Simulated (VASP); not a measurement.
# TiAu (Pm-3m) in VASP: single point with PBEsol

Aim: the single point of TiAu with PBEsol.

Program: VASP 6.6.1. These are calculated values, not measurements. Logs are shortened: lines on timing, memory, paths and dates and some standing lists are left out, and cuts for length are marked.

**1. The cell of the first run**

It takes space group Pm-3m (No. 221, cubic). Conventional cell: a = 3.254 Å, b = 3.254 Å, c = 3.254 Å, α = 90.00°, β = 90.00°, γ = 90.00°. Ti (site symmetry m-3m) has 8 Au at 2.82 Å and 6 Ti at 3.25 Å within 3.7 Å. Au (site symmetry m-3m) has 8 Ti at 2.82 Å and 6 Au at 3.25 Å within 3.7 Å.

**2. Single point, PBEsol**

Contents of INCAR:

```
  PREC = Accurate
  ENCUT = 500
  EDIFF = 1E-6
  ISMEAR = 1
  SIGMA = 0.1
  LREAL = F
  LASPH = T
  NELM = 120
  ALGO = Normal
  ISIF = 2
  LWAVE = F
  LCHARG = F
  GGA = PS
  NBANDS = 18
  GGA_COMPAT = F
```

Contents of KPOINTS:

```
regular mesh
0
Gamma
  10 10 10
```

Contents of POSCAR:

```
TiAu
1.0
    3.2540000000      0.0000000000      0.0000000000
    0.0000000000      3.2540000000      0.0000000000
    0.0000000000      0.0000000000      3.2540000000
Ti Au
1 1
Direct
    0.5000000000      0.5000000000      0.5000000000
    0.0000000000      0.0000000000      0.0000000000
```

Potentials or basis: VASP PAW PBE potentials, release 64 (Ti_sv, Au).

Command:

```sh
> cat potpaw_PBE.64/Ti_sv/POTCAR potpaw_PBE.64/Au/POTCAR > POTCAR
> mpirun -np 1 vasp_std > vasp.out
```

OUTCAR:

```text
PREC = Accurate
   ENCUT = 500
   EDIFF = 1E-6
   ISMEAR = 1
   LREAL = F
   LASPH = T
   NELM = 120
   ISIF = 2
   GGA = PS

 ion  position               nearest neighbor table
   1  0.500  0.500  0.500-   2 2.82   2 2.82   2 2.82   2 2.82   2 2.82   2 2.82   2 2.82   2 2.82

   2  0.000  0.000  0.000-   1 2.82   1 2.82   1 2.82   1 2.82   1 2.82   1 2.82   1 2.82   1 2.82

  LATTYP: Found a simple cubic cell.
 ALAT       =     3.2540000000

  Lattice vectors:

 A1 = (   3.2540000000,   0.0000000000,   0.0000000000)
 A2 = (   0.0000000000,   3.2540000000,   0.0000000000)
 A3 = (   0.0000000000,   0.0000000000,   3.2540000000)

Analysis of symmetry for initial positions (statically):
=====================================================================
 Subroutine PRICEL returns:
 Original cell was already a primitive cell.

 Routine SETGRP: Setting up the symmetry group for a
 simple cubic supercell.

 Subroutine GETGRP returns: Found 48 space group operations
 (whereof 48 operations were pure point group operations)
 out of a pool of 48 trial point group operations.

The static configuration has the point symmetry O_h .

Analysis of symmetry for dynamics (positions and initial velocities):
=====================================================================
 Subroutine PRICEL returns:
 Original cell was already a primitive cell.

 Routine SETGRP: Setting up the symmetry group for a
 simple cubic supercell.

 Subroutine GETGRP returns: Found 48 space group operations
 (whereof 48 operations were pure point group operations)
 out of a pool of 48 trial point group operations.

The dynamic configuration has the point symmetry O_h .

 Subroutine INISYM returns: Found 48 space group operations
 (whereof 48 operations are pure point group operations),
 and found     1 'primitive' translations

----------------------------------------------------------------------------------------

                                     Primitive cell

  volume of cell :      34.4550

  direct lattice vectors                    reciprocal lattice vectors
     3.254000000  0.000000000  0.000000000     0.307314075  0.000000000  0.000000000
     0.000000000  3.254000000  0.000000000     0.000000000  0.307314075  0.000000000
[... 79 lines left out ...]
   ISPIN  =      1    spin polarized calculation?
   LNONCOLLINEAR =      F non collinear calculations
   LSORBIT =      F    spin-orbit coupling
   LASPH  =      T    aspherical Exc in radial PAW
   ENCUT  =  500.0 eV  36.75 Ry    6.06 a.u.   5.93  5.93  5.93*2*pi/ulx,y,z
   NELM   =    120;   NELMIN=  2; NELMDL= -5     # of ELM steps
   EDIFF  = 0.1E-05   stopping-criterion for ELM
   LREAL  =      F    real-space projection
   EDIFFG = 0.1E-04   stopping-criterion for IOM
   NSW    =      0    number of steps for IOM
   IBRION =     -1    ionic relax: 0-MD 1-quasi-New 2-CG
   NFREE  =      0    steps in history (QN), initial steepest desc. (CG)
   ISIF   =      2    stress and relaxation
   ISYM   =      2    0-nonsym 1-usesym 2-fastsym
   POTIM  = 0.5000    time-step for ionic-motion
   TEBEG  =    0.0;   TEEND  =   0.0 temperature during run
   PSTRESS=    0.0 pullay stress
   NELECT =      23.0000    total number of electrons
   NUPDOWN=      -1.0000    fix difference up-down
   EMIN   =  10.00;   EMAX   =-10.00  energy-range for DOS
   EFERMI =   0.00;   METHOD = LEGACY
   ISMEAR =     1;   SIGMA  =   0.10  broadening in eV -4-tet -1-fermi 0-gaus
   EFERMI_NEDOS =   21; number of points for ismear=-14 and -15
   IALGO  =     38    algorithm
   IMIX   =      4    mixing-type and parameters
     AMIX     =   0.40;   BMIX     =  1.00
     AMIX_MAG =   1.60;   BMIX_MAG =  1.00
  volume/ion in A,a.u.               =      17.23       116.26
  Fermi-wavevector in a.u.,A,eV,Ry     =   1.430759  2.703743 27.852106  2.047072
  Thomas-Fermi vector in A             =   2.550570
   LORBIT       =      0    0 simple, 1 ext, 2 COOP (PROOUT), +10 PAW based schemes
   GGA     = PS    functional components
   LHFCALC =     F    Hartree Fock is set to
   AEXX    =    0.0000 exact exchange contribution
   IVDW    =     0    specifies the selected vdW correction
   LEPSILON=     F    determine dielectric tensor
   LRPA    =     F    only Hartree local field effects (RPA)
 non-spin polarized calculation
 Methfessel and Paxton  Order N= 1 SIGMA  =   0.10
  energy-cutoff  :      500.00
  volume of cell :       34.46
 maximum number of plane-waves:       912
 NGX is ok and might be reduce to    24
   NGX = 11   NGY = 11   NGZ = 11

 number of electron      23.0000002 magnetization

 Free energy of the ion-electron system (eV)
  ---------------------------------------------------
  ext. energy  EPLUGINS =         0.00000000
  ---------------------------------------------------
  free energy    TOTEN  =       -12.91969774 eV

  energy without entropy =      -12.91826965  energy(sigma->0) =      -12.91922171

 E-fermi :   9.1570     XC(G=0): -12.2619

 val. band max:        9.1542434569   @ k =   0.3000   0.3000   0.2000
 cond. band min:       9.1676330386   @ k =   0.5000   0.2000   0.2000
 fundamental gap:      0.0133895817
 Fermi energy:         9.1569777953

 k-point     1 :       0.0000    0.0000    0.0000
  band No.  band energies     occupation
      1     -48.1025      2.00000
      2     -24.3768      2.00000
      3     -24.3768      2.00000
      4     -24.3768      2.00000
      5       0.4829      2.00000
      6       2.9563      2.00000
[... 481 lines left out ...]
      5       2.1163      2.00000
      6       3.4660      2.00000
[... 10 lines left out ...]
     17      17.6560      0.00000
     18      18.3444      0.00000

 [... further k-points ...]

------------------------ aborting loop because EDIFF is reached ----------------------------------------

  FORCE on cell =-STRESS in cart. coord.  units (eV):
  Direction    XX          YY          ZZ          XY          YZ          ZX
  --------------------------------------------------------------------------------------
  -------------------------------------------------------------------------------------
  Total       -1.1111574     -1.1111574     -1.1111574      0.0000000     -0.0000000      0.0000000
  in kB      -51.6694139    -51.6694139    -51.6694139      0.0000000     -0.0000000      0.0000000
  external PRESSURE =     -51.6694139 kB  Pullay stress =       0.0000000 kB

 VOLUME and BASIS-vectors are now :
 -----------------------------------------------------------------------------
  energy-cutoff  :      500.00
  volume of cell :       34.46
      direct lattice vectors                 reciprocal lattice vectors
     3.254000000  0.000000000  0.000000000     0.307314075  0.000000000  0.000000000
     0.000000000  3.254000000  0.000000000     0.000000000  0.307314075  0.000000000
     0.000000000  0.000000000  3.254000000     0.000000000  0.000000000  0.307314075

 POSITION                                       TOTAL-FORCE (eV/Angst)
 -----------------------------------------------------------------------------------
      1.62700      1.62700      1.62700         0.000000      0.000000      0.000000
      0.00000      0.00000      0.00000         0.000000      0.000000      0.000000
 -----------------------------------------------------------------------------------
    total drift:                                0.000000      0.000000     -0.000000

  FREE ENERGIE OF THE ION-ELECTRON SYSTEM (eV)
  ---------------------------------------------------
  free  energy   TOTEN  =       -12.9196977356 eV

  energy  without entropy=      -12.9182696537  energy(sigma->0) =      -12.91922171
```

Run time: 21 s. Hardware: 1 thread of Intel Xeon 8481C, shared host; peak memory 0.16 GiB.

What came out:

```
Free energy            : -12.9197 eV
Pressure               : -5.2 GPa
Band gap on the k mesh : zero (an odd number of electrons rules out a gap without spin polarisation)
```

Caveat: the cell stands under tension; the PAW data sets were made with another functional, which shifts forces and pressure a little; spin-orbit coupling is left out, which moves the levels of the heavy elements.
